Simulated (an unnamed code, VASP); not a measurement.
# Cross-check of Ge (Germanium) between VASP and the unnamed code, part 5 of 5

One calculation is typed for both programs; each brings its own data sets. How far apart do they land? Of the first pair: The structure shown is the end of the unnamed-code relaxation below.

VASP 6.6.1 and the unnamed code.

So far. Step 6 (VASP: single point, LDA, cell relaxed in part, pair 2): The run ends at a pressure of -0.75 GPa, with forces up to 0.0012 eV/Å.

### 9. VASP: single point, LDA, start cell, pair 3

Level of this step: LDA; plane waves and PAW (Ge_d) (VASP).

The same cell, functional (in two slightly different forms), mesh and smearing now go to VASP, with its own data sets.

INCAR

```
SYSTEM = Ge
PREC = Accurate
ENCUT = 410
EDIFF = 1E-06
NELM = 120
ISMEAR = 0
SIGMA = 0.015
LREAL = .FALSE.
ALGO = Normal
GGA = PW92
NBANDS = 20
LORBIT = 11
LWAVE = .FALSE.
LCHARG = .FALSE.
ISIF = 2
ISYM = 2
LASPH = .TRUE.
GGA_COMPAT = .FALSE.
KPAR = 2
```

POSCAR

```
Ge
1.0
   -0.0573340000      2.7556470000      2.8421170000
    2.7556470000     -0.0573340000      2.8421170000
    2.6983130000      2.6983130000      0.0000000000
Ge
2
Direct
    0.4979203882      0.4979203882      0.5020406986
    0.7520796997      0.7520796997      0.7479590282
```

KPOINTS

```
Points of the shifted mesh
1728
Reciprocal
 0.0416666667  0.0416666667  0.0416666667 1
 0.0416666667  0.0416666667  0.1250000000 1
 0.0416666667  0.0416666667  0.2083333333 1
 0.0416666667  0.0416666667  0.2916666667 1
 0.0416666667  0.0416666667  0.3750000000 1
 0.0416666667  0.0416666667  0.4583333333 1
 0.0416666667  0.0416666667  0.5416666667 1
 0.0416666667  0.0416666667  0.6250000000 1
 0.0416666667  0.0416666667  0.7083333333 1
 0.0416666667  0.0416666667  0.7916666667 1
 0.0416666667  0.0416666667  0.8750000000 1
 0.0416666667  0.0416666667  0.9583333333 1
 0.0416666667  0.1250000000  0.0416666667 1
 0.0416666667  0.1250000000  0.1250000000 1
 0.0416666667  0.1250000000  0.2083333333 1
 0.0416666667  0.1250000000  0.2916666667 1
 0.0416666667  0.1250000000  0.3750000000 1
 0.0416666667  0.1250000000  0.4583333333 1
 0.0416666667  0.1250000000  0.5416666667 1
 0.0416666667  0.1250000000  0.6250000000 1
 0.0416666667  0.1250000000  0.7083333333 1
 0.0416666667  0.1250000000  0.7916666667 1
 0.0416666667  0.1250000000  0.8750000000 1
 0.0416666667  0.1250000000  0.9583333333 1
 0.0416666667  0.2083333333  0.0416666667 1
 0.0416666667  0.2083333333  0.1250000000 1
 0.0416666667  0.2083333333  0.2083333333 1
 0.0416666667  0.2083333333  0.2916666667 1
 0.0416666667  0.2083333333  0.3750000000 1
 0.0416666667  0.2083333333  0.4583333333 1
 0.0416666667  0.2083333333  0.5416666667 1
 0.0416666667  0.2083333333  0.6250000000 1
 0.0416666667  0.2083333333  0.7083333333 1
 0.0416666667  0.2083333333  0.7916666667 1
 0.0416666667  0.2083333333  0.8750000000 1
 0.0416666667  0.2083333333  0.9583333333 1
 0.0416666667  0.2916666667  0.0416666667 1
 0.0416666667  0.2916666667  0.1250000000 1
 0.0416666667  0.2916666667  0.2083333333 1
 0.0416666667  0.2916666667  0.2916666667 1
 0.0416666667  0.2916666667  0.3750000000 1
 0.0416666667  0.2916666667  0.4583333333 1
 0.0416666667  0.2916666667  0.5416666667 1
 0.0416666667  0.2916666667  0.6250000000 1
 0.0416666667  0.2916666667  0.7083333333 1
 0.0416666667  0.2916666667  0.7916666667 1
 0.0416666667  0.2916666667  0.8750000000 1
 0.0416666667  0.2916666667  0.9583333333 1
 0.0416666667  0.3750000000  0.0416666667 1
 0.0416666667  0.3750000000  0.1250000000 1
 0.0416666667  0.3750000000  0.2083333333 1
 0.0416666667  0.3750000000  0.2916666667 1
 0.0416666667  0.3750000000  0.3750000000 1
 0.0416666667  0.3750000000  0.4583333333 1
 0.0416666667  0.3750000000  0.5416666667 1
 0.0416666667  0.3750000000  0.6250000000 1
 0.0416666667  0.3750000000  0.7083333333 1
 0.0416666667  0.3750000000  0.7916666667 1
 0.0416666667  0.3750000000  0.8750000000 1
 0.0416666667  0.3750000000  0.9583333333 1
 0.0416666667  0.4583333333  0.0416666667 1
 0.0416666667  0.4583333333  0.1250000000 1
 0.0416666667  0.4583333333  0.2083333333 1
 0.0416666667  0.4583333333  0.2916666667 1
 0.0416666667  0.4583333333  0.3750000000 1
 0.0416666667  0.4583333333  0.4583333333 1
 0.0416666667  0.4583333333  0.5416666667 1
 0.0416666667  0.4583333333  0.6250000000 1
 0.0416666667  0.4583333333  0.7083333333 1
 0.0416666667  0.4583333333  0.7916666667 1
 0.0416666667  0.4583333333  0.8750000000 1
 0.0416666667  0.4583333333  0.9583333333 1
 0.0416666667  0.5416666667  0.0416666667 1
 0.0416666667  0.5416666667  0.1250000000 1
 0.0416666667  0.5416666667  0.2083333333 1
 0.0416666667  0.5416666667  0.2916666667 1
 0.0416666667  0.5416666667  0.3750000000 1
 0.0416666667  0.5416666667  0.4583333333 1
 0.0416666667  0.5416666667  0.5416666667 1
 0.0416666667  0.5416666667  0.6250000000 1
 0.0416666667  0.5416666667  0.7083333333 1
 0.0416666667  0.5416666667  0.7916666667 1
 0.0416666667  0.5416666667  0.8750000000 1
 0.0416666667  0.5416666667  0.9583333333 1
 0.0416666667  0.6250000000  0.0416666667 1
 0.0416666667  0.6250000000  0.1250000000 1
 0.0416666667  0.6250000000  0.2083333333 1
 0.0416666667  0.6250000000  0.2916666667 1
 0.0416666667  0.6250000000  0.3750000000 1
 0.0416666667  0.6250000000  0.4583333333 1
 0.0416666667  0.6250000000  0.5416666667 1
 0.0416666667  0.6250000000  0.6250000000 1
 0.0416666667  0.6250000000  0.7083333333 1
 0.0416666667  0.6250000000  0.7916666667 1
 0.0416666667  0.6250000000  0.8750000000 1
 0.0416666667  0.6250000000  0.9583333333 1
 0.0416666667  0.7083333333  0.0416666667 1
 0.0416666667  0.7083333333  0.1250000000 1
 0.0416666667  0.7083333333  0.2083333333 1
 0.0416666667  0.7083333333  0.2916666667 1
 0.0416666667  0.7083333333  0.3750000000 1
 0.0416666667  0.7083333333  0.4583333333 1
 0.0416666667  0.7083333333  0.5416666667 1
 0.0416666667  0.7083333333  0.6250000000 1
 0.0416666667  0.7083333333  0.7083333333 1
 0.0416666667  0.7083333333  0.7916666667 1
 0.0416666667  0.7083333333  0.8750000000 1
 0.0416666667  0.7083333333  0.9583333333 1
 0.0416666667  0.7916666667  0.0416666667 1
 0.0416666667  0.7916666667  0.1250000000 1
 0.0416666667  0.7916666667  0.2083333333 1
 0.0416666667  0.7916666667  0.2916666667 1
[... 1390 lines left out ...]
 0.8750000000  0.4583333333  0.1250000000 1
 0.8750000000  0.4583333333  0.2083333333 1
 0.8750000000  0.4583333333  0.2916666667 1
 0.8750000000  0.4583333333  0.3750000000 1
 0.8750000000  0.4583333333  0.4583333333 1
 0.8750000000  0.4583333333  0.5416666667 1
 0.8750000000  0.4583333333  0.6250000000 1
 0.8750000000  0.4583333333  0.7083333333 1
 0.8750000000  0.4583333333  0.7916666667 1
 0.8750000000  0.4583333333  0.8750000000 1
 0.8750000000  0.4583333333  0.9583333333 1
 0.8750000000  0.5416666667  0.0416666667 1
 0.8750000000  0.5416666667  0.1250000000 1
 0.8750000000  0.5416666667  0.2083333333 1
 0.8750000000  0.5416666667  0.2916666667 1
 0.8750000000  0.5416666667  0.3750000000 1
 0.8750000000  0.5416666667  0.4583333333 1
 0.8750000000  0.5416666667  0.5416666667 1
 0.8750000000  0.5416666667  0.6250000000 1
 0.8750000000  0.5416666667  0.7083333333 1
 0.8750000000  0.5416666667  0.7916666667 1
 0.8750000000  0.5416666667  0.8750000000 1
 0.8750000000  0.5416666667  0.9583333333 1
 0.8750000000  0.6250000000  0.0416666667 1
 0.8750000000  0.6250000000  0.1250000000 1
 0.8750000000  0.6250000000  0.2083333333 1
 0.8750000000  0.6250000000  0.2916666667 1
 0.8750000000  0.6250000000  0.3750000000 1
 0.8750000000  0.6250000000  0.4583333333 1
 0.8750000000  0.6250000000  0.5416666667 1
 0.8750000000  0.6250000000  0.6250000000 1
 0.8750000000  0.6250000000  0.7083333333 1
 0.8750000000  0.6250000000  0.7916666667 1
 0.8750000000  0.6250000000  0.8750000000 1
 0.8750000000  0.6250000000  0.9583333333 1
 0.8750000000  0.7083333333  0.0416666667 1
 0.8750000000  0.7083333333  0.1250000000 1
 0.8750000000  0.7083333333  0.2083333333 1
 0.8750000000  0.7083333333  0.2916666667 1
 0.8750000000  0.7083333333  0.3750000000 1
 0.8750000000  0.7083333333  0.4583333333 1
 0.8750000000  0.7083333333  0.5416666667 1
 0.8750000000  0.7083333333  0.6250000000 1
 0.8750000000  0.7083333333  0.7083333333 1
 0.8750000000  0.7083333333  0.7916666667 1
 0.8750000000  0.7083333333  0.8750000000 1
 0.8750000000  0.7083333333  0.9583333333 1
 0.8750000000  0.7916666667  0.0416666667 1
 0.8750000000  0.7916666667  0.1250000000 1
 0.8750000000  0.7916666667  0.2083333333 1
 0.8750000000  0.7916666667  0.2916666667 1
 0.8750000000  0.7916666667  0.3750000000 1
 0.8750000000  0.7916666667  0.4583333333 1
 0.8750000000  0.7916666667  0.5416666667 1
 0.8750000000  0.7916666667  0.6250000000 1
 0.8750000000  0.7916666667  0.7083333333 1
 0.8750000000  0.7916666667  0.7916666667 1
 0.8750000000  0.7916666667  0.8750000000 1
 0.8750000000  0.7916666667  0.9583333333 1
 0.8750000000  0.8750000000  0.0416666667 1
 0.8750000000  0.8750000000  0.1250000000 1
 0.8750000000  0.8750000000  0.2083333333 1
 0.8750000000  0.8750000000  0.2916666667 1
 0.8750000000  0.8750000000  0.3750000000 1
 0.8750000000  0.8750000000  0.4583333333 1
 0.8750000000  0.8750000000  0.5416666667 1
 0.8750000000  0.8750000000  0.6250000000 1
 0.8750000000  0.8750000000  0.7083333333 1
 0.8750000000  0.8750000000  0.7916666667 1
 0.8750000000  0.8750000000  0.8750000000 1
 0.8750000000  0.8750000000  0.9583333333 1
 0.8750000000  0.9583333333  0.0416666667 1
 0.8750000000  0.9583333333  0.1250000000 1
 0.8750000000  0.9583333333  0.2083333333 1
 0.8750000000  0.9583333333  0.2916666667 1
 0.8750000000  0.9583333333  0.3750000000 1
 0.8750000000  0.9583333333  0.4583333333 1
 0.8750000000  0.9583333333  0.5416666667 1
 0.8750000000  0.9583333333  0.6250000000 1
 0.8750000000  0.9583333333  0.7083333333 1
 0.8750000000  0.9583333333  0.7916666667 1
 0.8750000000  0.9583333333  0.8750000000 1
 0.8750000000  0.9583333333  0.9583333333 1
 0.9583333333  0.0416666667  0.0416666667 1
 0.9583333333  0.0416666667  0.1250000000 1
 0.9583333333  0.0416666667  0.2083333333 1
 0.9583333333  0.0416666667  0.2916666667 1
 0.9583333333  0.0416666667  0.3750000000 1
 0.9583333333  0.0416666667  0.4583333333 1
 0.9583333333  0.0416666667  0.5416666667 1
 0.9583333333  0.0416666667  0.6250000000 1
 0.9583333333  0.0416666667  0.7083333333 1
 0.9583333333  0.0416666667  0.7916666667 1
 0.9583333333  0.0416666667  0.8750000000 1
 0.9583333333  0.0416666667  0.9583333333 1
 0.9583333333  0.1250000000  0.0416666667 1
 0.9583333333  0.1250000000  0.1250000000 1
 0.9583333333  0.1250000000  0.2083333333 1
 0.9583333333  0.1250000000  0.2916666667 1
 0.9583333333  0.1250000000  0.3750000000 1
 0.9583333333  0.1250000000  0.4583333333 1
 0.9583333333  0.1250000000  0.5416666667 1
 0.9583333333  0.1250000000  0.6250000000 1
 0.9583333333  0.1250000000  0.7083333333 1
 0.9583333333  0.1250000000  0.7916666667 1
 0.9583333333  0.1250000000  0.8750000000 1
 0.9583333333  0.1250000000  0.9583333333 1
 0.9583333333  0.2083333333  0.0416666667 1
 0.9583333333  0.2083333333  0.1250000000 1
 0.9583333333  0.2083333333  0.2083333333 1
 0.9583333333  0.2083333333  0.2916666667 1
 0.9583333333  0.2083333333  0.3750000000 1
 0.9583333333  0.2083333333  0.4583333333 1
 0.9583333333  0.2083333333  0.5416666667 1
 0.9583333333  0.2083333333  0.6250000000 1
 0.9583333333  0.2083333333  0.7083333333 1
 0.9583333333  0.2083333333  0.7916666667 1
 0.9583333333  0.2083333333  0.8750000000 1
 0.9583333333  0.2083333333  0.9583333333 1
 0.9583333333  0.2916666667  0.0416666667 1
 0.9583333333  0.2916666667  0.1250000000 1
 0.9583333333  0.2916666667  0.2083333333 1
 0.9583333333  0.2916666667  0.2916666667 1
 0.9583333333  0.2916666667  0.3750000000 1
 0.9583333333  0.2916666667  0.4583333333 1
 0.9583333333  0.2916666667  0.5416666667 1
 0.9583333333  0.2916666667  0.6250000000 1
 0.9583333333  0.2916666667  0.7083333333 1
 0.9583333333  0.2916666667  0.7916666667 1
 0.9583333333  0.2916666667  0.8750000000 1
 0.9583333333  0.2916666667  0.9583333333 1
 0.9583333333  0.3750000000  0.0416666667 1
 0.9583333333  0.3750000000  0.1250000000 1
 0.9583333333  0.3750000000  0.2083333333 1
 0.9583333333  0.3750000000  0.2916666667 1
 0.9583333333  0.3750000000  0.3750000000 1
 0.9583333333  0.3750000000  0.4583333333 1
 0.9583333333  0.3750000000  0.5416666667 1
 0.9583333333  0.3750000000  0.6250000000 1
 0.9583333333  0.3750000000  0.7083333333 1
 0.9583333333  0.3750000000  0.7916666667 1
 0.9583333333  0.3750000000  0.8750000000 1
 0.9583333333  0.3750000000  0.9583333333 1
 0.9583333333  0.4583333333  0.0416666667 1
 0.9583333333  0.4583333333  0.1250000000 1
 0.9583333333  0.4583333333  0.2083333333 1
 0.9583333333  0.4583333333  0.2916666667 1
 0.9583333333  0.4583333333  0.3750000000 1
 0.9583333333  0.4583333333  0.4583333333 1
 0.9583333333  0.4583333333  0.5416666667 1
 0.9583333333  0.4583333333  0.6250000000 1
 0.9583333333  0.4583333333  0.7083333333 1
 0.9583333333  0.4583333333  0.7916666667 1
 0.9583333333  0.4583333333  0.8750000000 1
 0.9583333333  0.4583333333  0.9583333333 1
 0.9583333333  0.5416666667  0.0416666667 1
 0.9583333333  0.5416666667  0.1250000000 1
 0.9583333333  0.5416666667  0.2083333333 1
 0.9583333333  0.5416666667  0.2916666667 1
 0.9583333333  0.5416666667  0.3750000000 1
 0.9583333333  0.5416666667  0.4583333333 1
 0.9583333333  0.5416666667  0.5416666667 1
 0.9583333333  0.5416666667  0.6250000000 1
 0.9583333333  0.5416666667  0.7083333333 1
 0.9583333333  0.5416666667  0.7916666667 1
 0.9583333333  0.5416666667  0.8750000000 1
 0.9583333333  0.5416666667  0.9583333333 1
 0.9583333333  0.6250000000  0.0416666667 1
 0.9583333333  0.6250000000  0.1250000000 1
 0.9583333333  0.6250000000  0.2083333333 1
 0.9583333333  0.6250000000  0.2916666667 1
 0.9583333333  0.6250000000  0.3750000000 1
 0.9583333333  0.6250000000  0.4583333333 1
 0.9583333333  0.6250000000  0.5416666667 1
 0.9583333333  0.6250000000  0.6250000000 1
 0.9583333333  0.6250000000  0.7083333333 1
 0.9583333333  0.6250000000  0.7916666667 1
 0.9583333333  0.6250000000  0.8750000000 1
 0.9583333333  0.6250000000  0.9583333333 1
 0.9583333333  0.7083333333  0.0416666667 1
 0.9583333333  0.7083333333  0.1250000000 1
 0.9583333333  0.7083333333  0.2083333333 1
 0.9583333333  0.7083333333  0.2916666667 1
 0.9583333333  0.7083333333  0.3750000000 1
 0.9583333333  0.7083333333  0.4583333333 1
 0.9583333333  0.7083333333  0.5416666667 1
 0.9583333333  0.7083333333  0.6250000000 1
 0.9583333333  0.7083333333  0.7083333333 1
 0.9583333333  0.7083333333  0.7916666667 1
 0.9583333333  0.7083333333  0.8750000000 1
 0.9583333333  0.7083333333  0.9583333333 1
 0.9583333333  0.7916666667  0.0416666667 1
 0.9583333333  0.7916666667  0.1250000000 1
 0.9583333333  0.7916666667  0.2083333333 1
 0.9583333333  0.7916666667  0.2916666667 1
 0.9583333333  0.7916666667  0.3750000000 1
 0.9583333333  0.7916666667  0.4583333333 1
 0.9583333333  0.7916666667  0.5416666667 1
 0.9583333333  0.7916666667  0.6250000000 1
 0.9583333333  0.7916666667  0.7083333333 1
 0.9583333333  0.7916666667  0.7916666667 1
 0.9583333333  0.7916666667  0.8750000000 1
 0.9583333333  0.7916666667  0.9583333333 1
 0.9583333333  0.8750000000  0.0416666667 1
 0.9583333333  0.8750000000  0.1250000000 1
 0.9583333333  0.8750000000  0.2083333333 1
 0.9583333333  0.8750000000  0.2916666667 1
 0.9583333333  0.8750000000  0.3750000000 1
 0.9583333333  0.8750000000  0.4583333333 1
 0.9583333333  0.8750000000  0.5416666667 1
 0.9583333333  0.8750000000  0.6250000000 1
 0.9583333333  0.8750000000  0.7083333333 1
 0.9583333333  0.8750000000  0.7916666667 1
 0.9583333333  0.8750000000  0.8750000000 1
 0.9583333333  0.8750000000  0.9583333333 1
 0.9583333333  0.9583333333  0.0416666667 1
 0.9583333333  0.9583333333  0.1250000000 1
 0.9583333333  0.9583333333  0.2083333333 1
 0.9583333333  0.9583333333  0.2916666667 1
 0.9583333333  0.9583333333  0.3750000000 1
 0.9583333333  0.9583333333  0.4583333333 1
 0.9583333333  0.9583333333  0.5416666667 1
 0.9583333333  0.9583333333  0.6250000000 1
 0.9583333333  0.9583333333  0.7083333333 1
 0.9583333333  0.9583333333  0.7916666667 1
 0.9583333333  0.9583333333  0.8750000000 1
 0.9583333333  0.9583333333  0.9583333333 1
```

The projector-augmented-wave data sets are Ge_d (LDA family, release 64).

Started as:

```bash
> mpirun -np 2 vasp_std
```

Numbers of over 12 decimals in the logs are rounded to 6 here.

Log:

```text
[... set-up lines as in an earlier step ...]
 entering main loop
       N       E                     dE             d eps       ncg     rms          rms(c)
DAV:   1     0.170714878620E+03    0.17071E+03   -0.13295E+04 74832   0.340E+03
DAV:   2     0.125840372149E+02   -0.15813E+03   -0.15396E+03 69316   0.535E+02
DAV:   3    -0.987507520784E+01   -0.22459E+02   -0.22316E+02 77988   0.136E+02
DAV:   4    -0.105395975806E+02   -0.66452E+00   -0.66415E+00 77516   0.277E+01
[...]
DAV:   9    -0.103532608364E+02   -0.11406E-04   -0.14451E-04 83364   0.140E-01    0.204E-02
DAV:  10    -0.103532593160E+02    0.15204E-05   -0.14145E-05 97488   0.476E-02    0.436E-03
DAV:  11    -0.103532590610E+02    0.25494E-06   -0.17816E-06 61112   0.119E-02
   1 F= -.10353259E+02 E0= -.10353259E+02  d E =-.560935E-06
```

OUTCAR, selected parts (step 9):

```text
  Total        0.7804376      0.7804376      0.0758171      0.8640448     -0.0015654     -0.0015654
  in kB       28.9812877     28.9812877      2.8154421     32.0860131     -0.0581289     -0.0581292
  external PRESSURE =      20.2593392 kB  Pullay stress =       0.0000000 kB

 POSITION                                       TOTAL-FORCE (eV/Angst)
 -----------------------------------------------------------------------------------
      2.69821      2.69821      2.83030         0.000400      0.000400     -0.105343
      4.04757      4.04757      4.27500        -0.000400     -0.000400      0.105343
 -----------------------------------------------------------------------------------
    total drift:                                0.000000      0.000000      0.000000

  FREE ENERGIE OF THE ION-ELECTRON SYSTEM (eV)
  ---------------------------------------------------
  free  energy   TOTEN  =       -10.3532590610 eV

  energy  without entropy=      -10.3532585001  energy(sigma->0) =      -10.35325878

[... 1 part as in an earlier step ...]

[... 2 further parts left out ...]
[key lines of the parts left out:]
E-fermi :   5.2002
```

The run ends at a pressure of 2.03 GPa, with forces up to 0.11 eV/Å.

### 10. Side by side

What differs besides the data sets and the points named for the pairs above, as far as they apply: the cutoff is 420 eV in the unnamed code and 410 eV in VASP. Total energies have different zeros and are not compared.

Forces (eV/Å; atoms numbered as in POSCAR):

```
atom       unnamed x, y, z          VASP x, y, z
 Ge1  0.000, 0.000, -0.103  0.000, 0.000, -0.105
 Ge2   0.000, 0.000, 0.103   0.000, 0.000, 0.105
```

The forces differ by 1.1 meV/Å r.m.s., which is 1.9 % of the r.m.s. force of 0.061 eV/Å (both taken over all components).

### 11. What came out

| Quantity | Value |
| --- | --- |
| difference in gap on the k mesh (single point, LDA, cell relaxed in part, pair 1) | -0.018 eV |
| difference in gap on the k mesh (single point, LDA, cell relaxed in part, pair 2) | -0.018 eV |
| r.m.s. force difference (single point, LDA, start cell, pair 3) | 1.1 meV/Å |

**Reading.** The difference in gap on the k mesh is -0.018 eV (single point, LDA, cell relaxed in part, pair 1), within the 0.08 eV picked in this series as the mark of a large difference. 9 further pairs of this series are not shown here. How closely two codes agree says nothing of how well the functional describes the real material.

[Lines on the potential files, build, host, timing and source positions are cut from VASP's logs without a mark.]

[Logs are printed without paths, hosts, clocks, repeated set-up lines and the standing remarks that a program may print on its own settings, such as how far it seeks lower states.]

[Hosts, paths, dates, database ids (printed as entryN), source tags and the programs' standing remarks are cut or masked in the printed files.]

[VASP runs that did not converge can be left out without a line of their own.]
